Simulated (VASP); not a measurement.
# BiP with RPBE: from relaxation to properties, part 3 of 5

What structure does BiP take at this level, and what are its properties? The cell is invented: it takes the structure of a Materials Project entry for Bi (space group 229 there), with some of its atoms replaced by other elements, volume scaled by an estimate. It may not be a known or stable phase. Left out of this account: 1 further run (bands with RPBE: it shows nothing beyond the runs told).

VASP 6.6.1; RPBE; plane waves and PAW (Bi_d, P); invented cell.

So far. Step 4 (Second relaxation): It ends with a largest force of 0.005 eV/Å and a pressure of -0.02 GPa. The volume moved by under 0.01 %: the run met its threshold at the first step. Step 5 (Density, ELF and potential (RPBE)): In this run the pressure is -0.02 GPa, small enough to go on.

### Step 6. Bands along the symmetry lines (RPBE)

The mesh alone shows little of the dispersion and can miss band extrema, so KPOINTS_OPT adds a path through the symmetry points after the self-consistent cycle.

Contents of INCAR:

```
SYSTEM = BiP
PREC = Accurate
ENCUT = 400
EDIFF = 1E-06
NELM = 100
ISMEAR = 0
SIGMA = 0.05
LREAL = .FALSE.
ALGO = Normal
GGA = RP
NBANDS = 22
LORBIT = 11
LWAVE = .FALSE.
LCHARG = .FALSE.
```

Contents of POSCAR:

```
BiP
1.0
    3.6072343946      0.0000000000      0.0000000000
    0.0000000000      3.6072343946      0.0000000000
    0.0000000000      0.0000000000      3.6072318483
Bi P
1 1
Direct
    0.5000000000      0.5000000000      0.9969850481
    0.0000000000      0.0000000000      0.4986619519
```

Contents of KPOINTS:

```
Automatic mesh
0
Gamma
7 7 7
0 0 0
```

Contents of KPOINTS_OPT:

```
Line mode
16
Line-mode
Reciprocal
  0.00000000   0.00000000   0.00000000 GAMMA
  0.00000000   0.50000000   0.00000000 X

  0.00000000   0.50000000   0.00000000 X
  0.50000000   0.50000000   0.00000000 M

  0.50000000   0.50000000   0.00000000 M
  0.00000000   0.00000000   0.00000000 GAMMA

  0.00000000   0.00000000   0.00000000 GAMMA
  0.50000000   0.50000000   0.50000000 R

  0.50000000   0.50000000   0.50000000 R
  0.00000000   0.50000000   0.00000000 X

  0.50000000   0.50000000   0.00000000 M
  0.50000000   0.50000000   0.50000000 R
```

Potentials, in the order of the species: Bi_d and P (PBE family, release 64).

Started as:

```bash
$ mpirun -np 1 vasp_std
```

Output:

```text
[... set-up lines as in an earlier step ...]
 entering main loop
       N       E                     dE             d eps       ncg     rms          rms(c)
DAV:   1     0.158955636663E+03    0.15896E+03   -0.85718E+03  1778   0.852E+02
DAV:   2     0.424800505191E+01   -0.15471E+03   -0.14770E+03  1802   0.273E+02
DAV:   3    -0.765569143856E+01   -0.11904E+02   -0.11799E+02  2236   0.744E+01
DAV:   4    -0.793894068315E+01   -0.28325E+00   -0.28297E+00  2082   0.119E+01
DAV:   5    -0.794887915872E+01   -0.99385E-02   -0.99379E-02  2382   0.221E+00    0.333E+00
DAV:   6    -0.767547331459E+01    0.27341E+00   -0.74418E-01  2702   0.421E+00    0.202E+00
DAV:   7    -0.767502823587E+01    0.44508E-03   -0.63079E-02  2166   0.110E+00    0.100E+00
DAV:   8    -0.767407496350E+01    0.95327E-03   -0.60401E-03  2094   0.566E-01    0.850E-02
DAV:   9    -0.767398485571E+01    0.90108E-04   -0.12731E-03  2662   0.176E-01    0.852E-02
DAV:  10    -0.767399938366E+01   -0.14528E-04   -0.13966E-04  2116   0.556E-02    0.389E-02
DAV:  11    -0.767399768702E+01    0.16966E-05   -0.18874E-05  2412   0.301E-02    0.787E-03
DAV:  12    -0.767399756644E+01    0.12058E-06   -0.69472E-07  1368   0.783E-03
   1 F= -.76739976E+01 E0= -.76725496E+01  d E =-.289590E-02
 Start KPOINTS_OPT (optional k-point list driver)
k-point batch [1-40\96]
       N       E                     dE             ncg
DAV:   1     0.155072330465E+04   -0.15338E+05     1806
DAV:   2    -0.450834722773E+04   -0.60591E+04     1856
DAV:   3    -0.499466402463E+04   -0.48632E+03     2164
DAV:   4    -0.500623841691E+04   -0.11574E+02     2154
DAV:   5    -0.500661654044E+04   -0.37812E+00     2334
DAV:   6    -0.500663535675E+04   -0.18816E-01     2450
DAV:   7    -0.500663553090E+04   -0.17415E-03     2478
DAV:   8    -0.500663553223E+04   -0.13286E-05     1726
DAV:   9    -0.500663553251E+04   -0.28495E-06     1560
[...]
k-point batch [81-96\96]
       N       E                     dE             ncg
DAV:   1     0.154795008160E+05   -0.10869E+05      704
DAV:   2     0.130655829993E+05   -0.24139E+04      746
DAV:   3     0.128802725012E+05   -0.18531E+03      972
DAV:   4     0.128760751611E+05   -0.41973E+01      922
DAV:   5     0.128759368933E+05   -0.13827E+00      988
DAV:   6     0.128759313449E+05   -0.55484E-02     1026
DAV:   7     0.128759313015E+05   -0.43434E-04      992
DAV:   8     0.128759313008E+05   -0.66136E-06      796
```

It took 26 s on 1 MPI rank of Intel Xeon Platinum 8259CL at 2.50GHz (Skylake/Cascade Lake), shared host; peak memory 0.16 GiB.

OUTCAR, selected parts (step 6):

```text
   k-points           NKPTS =     40   k-points in BZ     NKDIM =     40   number of bands    NBANDS=     22

   NELECT =      20.0000    total number of electrons

 E-fermi :   8.0188

 k-point     1 :       0.0000    0.0000    0.0000
  band No.  band energies     occupation
    ...
      6      -5.9080      2.00000
      7       1.2329      2.00000
      8       6.1301      2.00000
      9       6.1301      2.00000
     10       6.1302      2.00000
     11      11.8118      0.00000
     12      11.8123      0.00000
     13      13.7696      0.00000
     14      13.7696      0.00000
     15      13.7701      0.00000
    ...

  Total       -0.0086804     -0.0086804     -0.0090881      0.0000000      0.0000000      0.0000000
  in kB       -0.2962982     -0.2962982     -0.3102140      0.0000000      0.0000000      0.0000000
  external PRESSURE =      -0.3009368 kB  Pullay stress =       0.0000000 kB

 POSITION                                       TOTAL-FORCE (eV/Angst)
 -----------------------------------------------------------------------------------
      1.80362      1.80362      3.59636         0.000000      0.000000     -0.004892
      0.00000      0.00000      1.79879        -0.000000     -0.000000      0.004892
 -----------------------------------------------------------------------------------
    total drift:                                0.000000     -0.000000      0.001071

  FREE ENERGIE OF THE ION-ELECTRON SYSTEM (eV)
  ---------------------------------------------------
  free  energy   TOTEN  =        -7.6739975664 eV

  energy  without entropy=       -7.6711016712  energy(sigma->0) =       -7.67254962

[... 8 parts as in an earlier step ...]

[... 8 further parts left out ...]
```

Within 0.02 Å the cell has space group Pm-3m; at a tight tolerance a small distortion makes it P4mm. Spin-orbit coupling is off here; with elements this heavy it splits and shifts levels by tenths of an eV or more.

This step gave:

- bands: 22
- pressure: -0.03009 GPa

Electronic bands along the path, in eV, zero at the Fermi level; # counts the bands kept:

| point | #1 | #2 | #3 | #4 | #5 | #6 | #7 | #8 |
| --- | --- | --- | --- | --- | --- | --- | --- | --- |
| Γ | -6.79 | -1.89 | -1.89 | -1.89 | 3.79 | 3.79 | 5.75 | 5.75 |
| 0.47 of the way | -8.14 | -1.98 | -1.29 | -1.29 | 3.07 | 4.17 | 4.17 | 4.26 |
| X | -10.62 | -0.37 | -0.24 | 0.18 | 0.18 | 1.78 | 1.78 | 5.30 |
| 0.53 of the way | -9.99 | -3.77 | -3.61 | 0.40 | 2.57 | 2.60 | 3.15 | 7.25 |
| M | -9.21 | -5.54 | -5.54 | 0.61 | 3.53 | 3.87 | 3.87 | 6.53 |
| 0.53 of the way | -8.45 | -4.00 | -0.75 | -0.17 | 0.79 | 3.71 | 4.64 | 6.21 |
| Γ | -6.79 | -1.89 | -1.89 | -1.89 | 3.79 | 3.79 | 5.75 | 5.75 |
| 0.53 of the way | -8.71 | -3.49 | -3.49 | -1.68 | 1.62 | 1.62 | 3.64 | 8.73 |
| R | -8.56 | -2.60 | -2.60 | -2.59 | -2.51 | -2.50 | -2.50 | 14.70 |
| 0.53 of the way | -9.70 | -3.53 | -3.26 | -1.44 | -0.74 | 2.67 | 3.88 | 8.66 |
| X | -10.62 | -0.37 | -0.24 | 0.18 | 0.18 | 1.78 | 1.78 | 5.30 |
| jump to M | -9.21 | -5.54 | -5.54 | 0.61 | 3.53 | 3.87 | 3.87 | 6.53 |
| 0.53 of the way | -8.88 | -4.67 | -4.67 | -1.40 | -0.48 | 0.60 | 0.60 | 10.13 |
| R | -8.56 | -2.60 | -2.60 | -2.59 | -2.51 | -2.50 | -2.50 | 14.70 |

Of the projections kept (Bi, P), the largest for each band there; the rest of the weight can lie on other orbitals:

```csv
point,#1,#2,#3,#4,#5,#6,#7,#8
Γ,P 0.54,P 0.56,P 0.56,P 0.56,Bi 1.00,Bi 1.00,Bi 0.64,Bi 0.64
X,P 0.88,P 0.63,Bi 0.64,P 0.94,P 0.94,Bi 1.00,Bi 1.00,-
M,P 0.97,Bi 0.60,Bi 0.60,P 1.00,Bi 1.00,Bi 0.52,Bi 0.52,P 0.57
Γ,P 0.54,P 0.56,P 0.56,P 0.56,Bi 1.00,Bi 1.00,Bi 0.64,Bi 0.64
R,P 1.00,P 0.83,P 0.83,P 0.88,Bi 1.00,Bi 0.96,Bi 0.96,P 0.68
X,P 0.88,P 0.63,Bi 0.64,P 0.94,P 0.94,Bi 1.00,Bi 1.00,-
```

The electronic bands as a text plot (rows in eV, shown from -8.0 to 5.4 only):

```
    5.1 | **  ***             * *                        *
    4.6 |    *              *****   **               *
    4.0 |****          *****    ****  *             * *
    3.5 |    *       *****  ** *    *    *             *  *
    2.9 |   * *    ***    **         * ** *         **    **
    2.3 |    * *  ***     *   *        **          *  * *
    1.8 |       ***        *          *  * *       *   * * **
    1.2 |     *             *                     *    **
    0.7 |      * *  ******   *        *     *     *   *   * **
    0.1 |      *****      ** *       * *  *             ** *
   -0.5 |     * *           * *     *      * *   *   *** *   **
   -1.0 |   ** * *          ****        *   *   *   **  *   *
   -1.6 | ** **   *            *** *     *   ** * ***  *     ***
   -2.1 |****     *              ****         ******  *       ***
   -2.7 |          *       *   **    **       ****   *          *
   -3.3 |                     *        **********   **
   -3.8 |           *     *  *            * **   ****          *
   -4.4 |            *      *                                 *
   -4.9 |             *  ***                                **
   -5.5 |              ***                                **
   -6.0 |
   -6.6 |*                       ***
   -7.2 | *                     *   *
   -7.7 |  *                  **     *
         Γ      X      M          Γ            R        X|M     R
```

There is no gap at this level.

### Step 7. Total and projected DOS (RPBE)

A density of states needs more k-points than a total energy; ISMEAR = -5 takes tetrahedra, and LORBIT projects the states on the PAW spheres. The mesh is finer than in the run before.

Edit INCAR of step 6 so:

```diff
@@ -5,3 +5,3 @@
 NELM = 100
-ISMEAR = 0
+ISMEAR = -5
 SIGMA = 0.05
@@ -14 +14,2 @@
 LCHARG = .FALSE.
+NEDOS = 2001
```

POSCAR is that of step 6.

Contents of KPOINTS:

```
Automatic mesh
0
Gamma
11 11 11
0 0 0
```

Started as:

```bash
$ mpirun -np 1 vasp_std
```

Output:

```text
[... set-up lines as in an earlier step ...]
 entering main loop
       N       E                     dE             d eps       ncg     rms          rms(c)
DAV:   1     0.156601045367E+03    0.15660E+03   -0.84897E+03  5602   0.850E+02
DAV:   2     0.427309332514E+01   -0.15233E+03   -0.14560E+03  5696   0.273E+02
DAV:   3    -0.764171338307E+01   -0.11915E+02   -0.11825E+02  6990   0.746E+01
DAV:   4    -0.792575738982E+01   -0.28404E+00   -0.28429E+00  6714   0.118E+01
DAV:   5    -0.793575811912E+01   -0.10001E-01   -0.10031E-01  7402   0.223E+00    0.353E+00
DAV:   6    -0.764583372900E+01    0.28992E+00   -0.10521E+00  8614   0.464E+00    0.208E+00
DAV:   7    -0.764722696599E+01   -0.13932E-02   -0.57295E-02  6474   0.120E+00    0.118E+00
DAV:   8    -0.764511155643E+01    0.21154E-02   -0.77623E-03  6770   0.589E-01    0.219E-01
DAV:   9    -0.764565061773E+01   -0.53906E-03   -0.14026E-03  8000   0.192E-01    0.748E-02
DAV:  10    -0.764561147075E+01    0.39147E-04   -0.16073E-04  6426   0.531E-02    0.448E-02
DAV:  11    -0.764555423463E+01    0.57236E-04   -0.33813E-05  6940   0.258E-02    0.232E-02
DAV:  12    -0.764553774750E+01    0.16487E-04   -0.22794E-05  7340   0.184E-02    0.186E-02
DAV:  13    -0.764553457475E+01    0.31727E-05   -0.21770E-06  4664   0.842E-03    0.407E-03
DAV:  14    -0.764553363721E+01    0.93754E-06   -0.58507E-06  3654   0.450E-03
   1 F= -.76455336E+01 E0= -.76455336E+01  d E =0.000000E+00
 -----------------------------------------------------------------------------
|                                                                             |
|           W    W    AA    RRRRR   N    N  II  N    N   GGGG   !!!           |
|           W    W   A  A   R    R  NN   N  II  NN   N  G    G  !!!           |
|           W    W  A    A  R    R  N N  N  II  N N  N  G       !!!           |
|           W WW W  AAAAAA  RRRRR   N  N N  II  N  N N  G  GGG   !            |
|           WW  WW  A    A  R   R   N   NN  II  N   NN  G    G                |
|           W    W  A    A  R    R  N    N  II  N    N   GGGG   !!!           |
|                                                                             |
|     Tetrahedron method does not include variations of the Fermi             |
|     occupations, so forces and stress will be inaccurate. We suggest        |
|     using a different smearing scheme ISMEAR = 1 or 2 for metals in         |
|     relaxations.                                                            |
|                                                                             |
 -----------------------------------------------------------------------------
```

Run time: 39 s. Hardware: 1 MPI rank; peak memory 0.2 GiB.

From OUTCAR (step 7):

```text
   k-points           NKPTS =    126   k-points in BZ     NKDIM =    126   number of bands    NBANDS=     22

   NELECT =      20.0000    total number of electrons

 E-fermi :   7.9430

 k-point     1 :       0.0000    0.0000    0.0000
  band No.  band energies     occupation
    ...
      6      -5.9068      2.00000
      7       1.2405      2.00000
      8       6.1351      2.00000
      9       6.1351      2.00000
     10       6.1357      2.00000
     11      11.8154      0.00000
     12      11.8157      0.00000
     13      13.7725      0.00000
     14      13.7725      0.00000
     15      13.7733      0.00000
    ...

  Total        0.0781958      0.0781958     -0.0100137      0.0000000     -0.0000000     -0.0000000
  in kB        2.6691375      2.6691375     -0.3418092      0.0000000     -0.0000000     -0.0000000
  external PRESSURE =       1.6654886 kB  Pullay stress =       0.0000000 kB

 POSITION                                       TOTAL-FORCE (eV/Angst)
 -----------------------------------------------------------------------------------
      1.80362      1.80362      3.59636         0.000000     -0.000000     -0.006724
      0.00000      0.00000      1.79879        -0.000000      0.000000      0.006724
 -----------------------------------------------------------------------------------
    total drift:                                0.000000     -0.000000      0.001054

  FREE ENERGIE OF THE ION-ELECTRON SYSTEM (eV)
  ---------------------------------------------------
  free  energy   TOTEN  =        -7.6455336372 eV

  energy  without entropy=       -7.6455336372  energy(sigma->0) =       -7.64553364

[... 6 parts as in an earlier step ...]

[... 10 further parts left out ...]
```

With tetrahedra the forces and stress of a metal are not exact derivatives of the energy.

This step gave:

| Quantity | Value |
| --- | --- |
| SCF cycles | 14 |
| irreducible k-points | 126 |
| free energy (TOTEN) | -7.646 eV |
| Fermi energy | 7.943 eV |
| pressure | 0.1665 GPa |
| DOS at the Fermi level | 1.832 states/eV/cell |

The density of states has structure finer than the step of the table below, so its rows give means over 1 eV, whole bins alone (the curve runs from -12.0 to 7.98 eV). Peaks (eV: height): total -9.2: 2.07, 0.0: 1.85, 2.8: 2.07, 4.0: 2.18; Bi p -3.8: 0.322, 1.9: 0.464, 2.9: 0.658, 4.0: 0.784; P p 0.0: 0.580, 1.9: 0.269, 2.8: 0.410, 4.0: 0.442; P s -9.2: 0.927; Bi s -10.4: 0.491, -8.9: 0.256.

States under -12.0 eV and over 8.0 eV are left out. Table of density of states by energy, zero at the Fermi level; means over each step; values in states/eV/cell:

```csv
energy (eV),total,Bi p,P p,P s,Bi s
-11,0.682,0.00790,0.00777,0.0389,0.412
-10,0.734,0.0182,0.00373,0.164,0.291
-9,1.34,0.0232,0.00483,0.577,0.201
-8,0.256,0.00473,0.00190,0.0939,0.0748
-7,0.0489,5.3e-4,2.9e-4,0.0191,0.0162
-6,0,0,0,0,0
-5,0.438,0.0917,0.0663,0.00541,0.00446
-4,1.33,0.267,0.213,0.0297,0.0268
-3,1.03,0.191,0.183,0.0335,0.0374
-2,1.14,0.186,0.245,0.0265,0.0352
-1,1.28,0.191,0.322,0.0189,0.0322
0,1.34,0.171,0.394,0.0112,0.0313
1,0.873,0.266,0.125,0.0203,0.00921
2,1.27,0.396,0.207,0.0329,0.0126
3,1.56,0.548,0.278,0.0230,0.00772
4,1.54,0.530,0.313,0.00790,0.00786
5,0.414,0.0908,0.0609,7.4e-4,6.4e-4
6,0.433,0.0366,0.0239,3.7e-4,3.0e-4
7,0.741,0.0267,0.0458,0.0135,0.00220
```

The finer mesh and the other smearing move the Fermi level by -0.08 eV from the 7×7×7 run, one measure of the sampling error in the zero of the bands above. Of the states within 0.3 eV of the Fermi level, the largest shares in the PAW spheres are P p 30 % and Bi p 12 %. The rest lies in smaller channels or between the spheres.

(Continued in part 4 of 5.)

[Lines on the potential files, build, host, timing and source positions are cut from VASP's logs without a mark.]

[Logs are printed without paths, hosts, clocks, repeated set-up lines and the standing remarks that a program may print on its own settings, such as how far it seeks lower states.]

[Hosts, paths, dates, database ids (printed as entryN), source tags and the programs' standing remarks are cut or masked in the printed files.]

[A measured line is paired with the nearest computed mode of its activity, which favours agreement.]

[In band tables of VASP the shares of atoms and orbitals are scaled to a sum of 1 inside the atoms' spheres.]
